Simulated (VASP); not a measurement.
# TiPd (Pm-3m) in VASP: single point with PBEsol

Aim: the single point of TiPd with PBEsol.

Program: VASP 6.6.1. These are calculated values, not measurements. Logs are shortened: lines on timing, memory, paths and dates and some standing lists are left out, and cuts for length are marked.

### Step 1. Starting point

It takes space group Pm-3m (No. 221, cubic). Conventional cell: a = 3.180 Å, b = 3.180 Å, c = 3.180 Å, α = 90.00°, β = 90.00°, γ = 90.00°. Ti (site symmetry m-3m) has 8 Pd at 2.75 Å as nearest neighbours. Pd (site symmetry m-3m) has 8 Ti at 2.75 Å as nearest neighbours.

### Step 2. Single point, PBEsol, collinear spin, typed start

The input, INCAR:

```
PREC = Accurate ; ENCUT = 520
EDIFF = 1E-7 ; ISMEAR = -1
SIGMA = 0.05 ; LREAL = F
LASPH = T ; NELM = 150
ALGO = Normal ; ISIF = 2
LWAVE = F ; LCHARG = F
ISPIN = 2 ; MAGMOM = 1.4 1.4
LORBIT = 11 ; NUPDOWN = 2.8
LMAXMIX = 4 ; GGA = PS
NBANDS = 22
```

The input, KPOINTS:

```
Automatic mesh
0
Gamma
  10 10 10
```

The input, POSCAR:

```
TiPd
1.0
    3.1800000000      0.0000000000      0.0000000000
    0.0000000000      3.1800000000      0.0000000000
    0.0000000000      0.0000000000      3.1800000000
Ti Pd
1 1
Direct
    0.5000000000      0.5000000000      0.5000000000
    0.0000000000      0.0000000000      0.0000000000
```

Potentials or basis: VASP PAW PBE potentials, release 64 (Ti_sv, Pd).

Run with:

```
cat potpaw_PBE.64/Ti_sv/POTCAR potpaw_PBE.64/Pd/POTCAR > POTCAR
mpirun -np 1 vasp_std > vasp.out
```

OUTCAR:

```text
PREC = Accurate
   ENCUT = 520
   EDIFF = 1E-7
   ISMEAR = -1
   LREAL = F
   LASPH = T
   NELM = 150
   ISIF = 2
   ISPIN = 2
   LORBIT = 11
   NUPDOWN = 2.8
   GGA = PS

 ion  position               nearest neighbor table
   1  0.500  0.500  0.500-   2 2.75   2 2.75   2 2.75   2 2.75   2 2.75   2 2.75   2 2.75   2 2.75

   2  0.000  0.000  0.000-   1 2.75   1 2.75   1 2.75   1 2.75   1 2.75   1 2.75   1 2.75   1 2.75

  LATTYP: Found a simple cubic cell.
 ALAT       =     3.1800000000

  Lattice vectors:

 A1 = (   3.1800000000,   0.0000000000,   0.0000000000)
 A2 = (   0.0000000000,   3.1800000000,   0.0000000000)
 A3 = (   0.0000000000,   0.0000000000,   3.1800000000)

Analysis of symmetry for initial positions (statically):
=====================================================================
 Subroutine PRICEL returns:
 Original cell was already a primitive cell.

 Routine SETGRP: Setting up the symmetry group for a
 simple cubic supercell.

 Subroutine GETGRP returns: Found 48 space group operations
 (whereof 48 operations were pure point group operations)
 out of a pool of 48 trial point group operations.

The static configuration has the point symmetry O_h .

Analysis of symmetry for dynamics (positions and initial velocities):
=====================================================================
 Subroutine PRICEL returns:
 Original cell was already a primitive cell.

 Routine SETGRP: Setting up the symmetry group for a
 simple cubic supercell.

 Subroutine GETGRP returns: Found 48 space group operations
 (whereof 48 operations were pure point group operations)
 out of a pool of 48 trial point group operations.

The dynamic configuration has the point symmetry O_h .

Analysis of structural, dynamic, and magnetic symmetry:
=====================================================================
 Subroutine PRICEL returns:
 Original cell was already a primitive cell.

 Routine SETGRP: Setting up the symmetry group for a
 simple cubic supercell.

 Subroutine GETGRP returns: Found 48 space group operations
 (whereof 48 operations were pure point group operations)
 out of a pool of 48 trial point group operations.

The overall configuration has the point symmetry O_h .

 Subroutine INISYM returns: Found 48 space group operations
 (whereof 48 operations are pure point group operations),
 and found     1 'primitive' translations

----------------------------------------------------------------------------------------

                                     Primitive cell

  volume of cell :      32.1574

  direct lattice vectors                    reciprocal lattice vectors
     3.180000000  0.000000000  0.000000000     0.314465409  0.000000000  0.000000000
     0.000000000  3.180000000  0.000000000     0.000000000  0.314465409  0.000000000
     0.000000000  0.000000000  3.180000000     0.000000000  0.000000000  0.314465409

  length of vectors
     3.180000000  3.180000000  3.180000000     0.314465409  0.314465409  0.314465409

  position of ions in fractional coordinates (direct lattice)
     0.500000000  0.500000000  0.500000000
     0.000000000  0.000000000  0.000000000

  ion indices of the primitive-cell ions
   primitive index   ion index
                 1           1
                 2           2

----------------------------------------------------------------------------------------

 KPOINTS: Automatic mesh

Automatic generation of k-mesh.
 Grid dimensions read from file:
 generate k-points for:   10   10   10

 Generating k-lattice:

  Cartesian coordinates                     Fractional coordinates (reciprocal lattice)
     0.031446541  0.000000000  0.000000000     0.100000000  0.000000000  0.000000000
     0.000000000  0.031446541  0.000000000     0.000000000  0.100000000  0.000000000
     0.000000000  0.000000000  0.031446541     0.000000000  0.000000000  0.100000000

  Length of vectors
     0.031446541  0.031446541  0.031446541

  Shift w.r.t. Gamma in fractional coordinates (k-lattice)
     0.000000000  0.000000000  0.000000000

 Subroutine IBZKPT returns following result:
 ===========================================

 Found     56 irreducible k-points:

 Following reciprocal coordinates:
            Coordinates               Weight
  0.000000  0.000000  0.000000      1.000000
  0.100000  0.000000  0.000000      6.000000
  0.200000  0.000000  0.000000      6.000000
  0.300000  0.000000  0.000000      6.000000
  0.400000  0.000000  0.000000      6.000000
  0.500000  0.000000  0.000000      3.000000
[... 16 lines left out ...]
  0.200000  0.100000  0.100000     24.000000
  0.300000  0.100000  0.100000     24.000000
 [... further k-points ...]
   k-points           NKPTS =     56   k-points in BZ     NKDIM =     56   number of bands    NBANDS=     22
   number of dos      NEDOS =    301   number of ions     NIONS =      2
   total plane-waves  NPLWV =  13824
   dimension x,y,z NGX =    24 NGY =   24 NGZ =   24
   dimension x,y,z NGXF=    48 NGYF=   48 NGZF=   48
   ions per type =               1   1
   NGX,Y,Z   is equivalent  to a cutoff of  12.55, 12.55, 12.55 a.u.
   NGXF,Y,Z  is equivalent  to a cutoff of  25.09, 25.09, 25.09 a.u.
 SYSTEM =  unknown system
   PREC   = accura    normal or accurate (medium, high low for compatibility)
   ISTART =      0    job   : 0-new  1-cont  2-samecut
   ICHARG =      2    charge: 1-file 2-atom 10-const
   ISPIN  =      2    spin polarized calculation?
   LNONCOLLINEAR =      F non collinear calculations
   LSORBIT =      F    spin-orbit coupling
   LASPH  =      T    aspherical Exc in radial PAW
   ENCUT  =  520.0 eV  38.22 Ry    6.18 a.u.   5.91  5.91  5.91*2*pi/ulx,y,z
   NELM   =    150;   NELMIN=  2; NELMDL= -5     # of ELM steps
   EDIFF  = 0.1E-06   stopping-criterion for ELM
   LREAL  =      F    real-space projection
   EDIFFG = 0.1E-05   stopping-criterion for IOM
   NSW    =      0    number of steps for IOM
   IBRION =     -1    ionic relax: 0-MD 1-quasi-New 2-CG
   NFREE  =      0    steps in history (QN), initial steepest desc. (CG)
   ISIF   =      2    stress and relaxation
   ISYM   =      2    0-nonsym 1-usesym 2-fastsym
   POTIM  = 0.5000    time-step for ionic-motion
   TEBEG  =    0.0;   TEEND  =   0.0 temperature during run
   PSTRESS=    0.0 pullay stress
   NELECT =      22.0000    total number of electrons
   NUPDOWN=       2.8000    fix difference up-down
   EMIN   =  10.00;   EMAX   =-10.00  energy-range for DOS
   EFERMI =   0.00;   METHOD = LEGACY
   ISMEAR =    -1;   SIGMA  =   0.05  broadening in eV -4-tet -1-fermi 0-gaus
   EFERMI_NEDOS =   21; number of points for ismear=-14 and -15
   IALGO  =     38    algorithm
   IMIX   =      4    mixing-type and parameters
     AMIX     =   0.40;   BMIX     =  1.00
     AMIX_MAG =   1.60;   BMIX_MAG =  1.00
  volume/ion in A,a.u.               =      16.08       108.50
  Fermi-wavevector in a.u.,A,eV,Ry     =   1.442520  2.725968 28.311885  2.080865
  Thomas-Fermi vector in A             =   2.561031
   LORBIT       =     11    0 simple, 1 ext, 2 COOP (PROOUT), +10 PAW based schemes
   GGA     = PS    functional components
   LHFCALC =     F    Hartree Fock is set to
   AEXX    =    0.0000 exact exchange contribution
   IVDW    =     0    specifies the selected vdW correction
   LEPSILON=     F    determine dielectric tensor
   LRPA    =     F    only Hartree local field effects (RPA)
 spin polarized calculation
  energy-cutoff  :      520.00
  volume of cell :       32.16
 maximum number of plane-waves:       912
 NGX is ok and might be reduce to    24
   NGX = 11   NGY = 11   NGZ = 11

 number of electron      21.9999990 magnetization       2.7999997

 Free energy of the ion-electron system (eV)
  ---------------------------------------------------
  ext. energy  EPLUGINS =         0.00000000
  ---------------------------------------------------
  free energy    TOTEN  =       -14.33502255 eV

  energy without entropy =      -14.31707378  energy(sigma->0) =      -14.32604817

 E-fermi :   7.7990     XC(G=0): -12.3606

 val. band max:       10.0655504986   @ k =   0.4000   0.4000   0.0000
 cond. band min:       7.8016698449   @ k =   0.5000   0.5000   0.4000
 fundamental gap:     -2.2638806537
 Fermi energy:        10.0663355818

 spin component 1

 k-point     1 :       0.0000    0.0000    0.0000
  band No.  band energies     occupation
      1     -47.6188      1.00000
      2     -23.9221      1.00000
      3     -23.9221      1.00000
      4     -23.9221      1.00000
      5       1.7227      1.00000
      6       4.0283      1.00000
[... 14 lines left out ...]
     21      25.8277      0.00000
     22      26.6276      0.00000
[... 552 lines left out ...]
  band No.  band energies     occupation
      1     -47.6058      1.00000
      2     -24.0313      1.00000
      3     -23.9299      1.00000
      4     -23.9296      1.00000
      5       3.4400      1.00000
      6       4.6766      1.00000
[... 14 lines left out ...]
     21      25.2262      0.00000
     22      25.4567      0.00000

 [... further k-points ...]

 spin component 2

 k-point     1 :       0.0000    0.0000    0.0000
  band No.  band energies     occupation
      1     -46.2371      1.00000
      2     -22.5285      1.00000
      3     -22.5285      1.00000
      4     -22.5285      1.00000
      5       2.6982      1.00000
      6       4.7555      1.00000
[... 14 lines left out ...]
     21      26.9705      0.00000
     22      27.6305      0.00000
[... 552 lines left out ...]
  band No.  band energies     occupation
      1     -46.2243      1.00000
      2     -22.6363      1.00000
      3     -22.5362      1.00000
      4     -22.5359      1.00000
      5       4.3618      1.00000
      6       5.3206      1.00000
[... 14 lines left out ...]
     21      26.2633      0.00000
     22      26.5205      0.00000

 [... further k-points ...]

------------------------ aborting loop because EDIFF is reached ----------------------------------------

  FORCE on cell =-STRESS in cart. coord.  units (eV):
  Direction    XX          YY          ZZ          XY          YZ          ZX
  --------------------------------------------------------------------------------------
  -------------------------------------------------------------------------------------
  Total        0.0701491      0.0701491      0.0701491      0.0000000     -0.0000000     -0.0000000
  in kB        3.4950355      3.4950355      3.4950355      0.0000000     -0.0000000     -0.0000000
  external PRESSURE =       3.4950355 kB  Pullay stress =       0.0000000 kB

 VOLUME and BASIS-vectors are now :
 -----------------------------------------------------------------------------
  energy-cutoff  :      520.00
  volume of cell :       32.16
      direct lattice vectors                 reciprocal lattice vectors
     3.180000000  0.000000000  0.000000000     0.314465409  0.000000000  0.000000000
     0.000000000  3.180000000  0.000000000     0.000000000  0.314465409  0.000000000
     0.000000000  0.000000000  3.180000000     0.000000000  0.000000000  0.314465409

 POSITION                                       TOTAL-FORCE (eV/Angst)
 -----------------------------------------------------------------------------------
      1.59000      1.59000      1.59000         0.000000      0.000000      0.000000
      0.00000      0.00000      0.00000         0.000000      0.000000      0.000000
 -----------------------------------------------------------------------------------
    total drift:                                0.000000      0.000000     -0.000000

  FREE ENERGIE OF THE ION-ELECTRON SYSTEM (eV)
  ---------------------------------------------------
  free  energy   TOTEN  =       -14.3350225491 eV

  energy  without entropy=      -14.3170737813  energy(sigma->0) =      -14.32604817

 total charge

# of ion       s       p       d       tot
------------------------------------------
    1        2.197   6.119   1.914  10.229
    2        0.556   0.472   8.502   9.529
--------------------------------------------------
tot          2.753   6.591  10.415  19.759

 magnetization (x)

# of ion       s       p       d       tot
------------------------------------------
    1        0.030   0.074   1.412   1.516
    2        0.080   0.231   0.385   0.697
--------------------------------------------------
tot          0.110   0.305   1.797   2.213
```

Run time: 72 s. Hardware: 1 thread of AMD EPYC 7R43 (Zen 3), shared host; peak memory 0.16 GiB.

What came out:

- Free energy: -14.3350 eV
- Pressure: 0.3 GPa
- Net moment: 2.80 μB per cell
- Site moments: Ti +1.52; Pd +0.70 μB
- Valence electrons inside the program's atomic spheres: Ti 10.23; Pd 9.53

Caveat: the PAW data sets were made with another functional, which shifts forces and pressure a little; the total moment is fixed, so each spin has its own Fermi level.
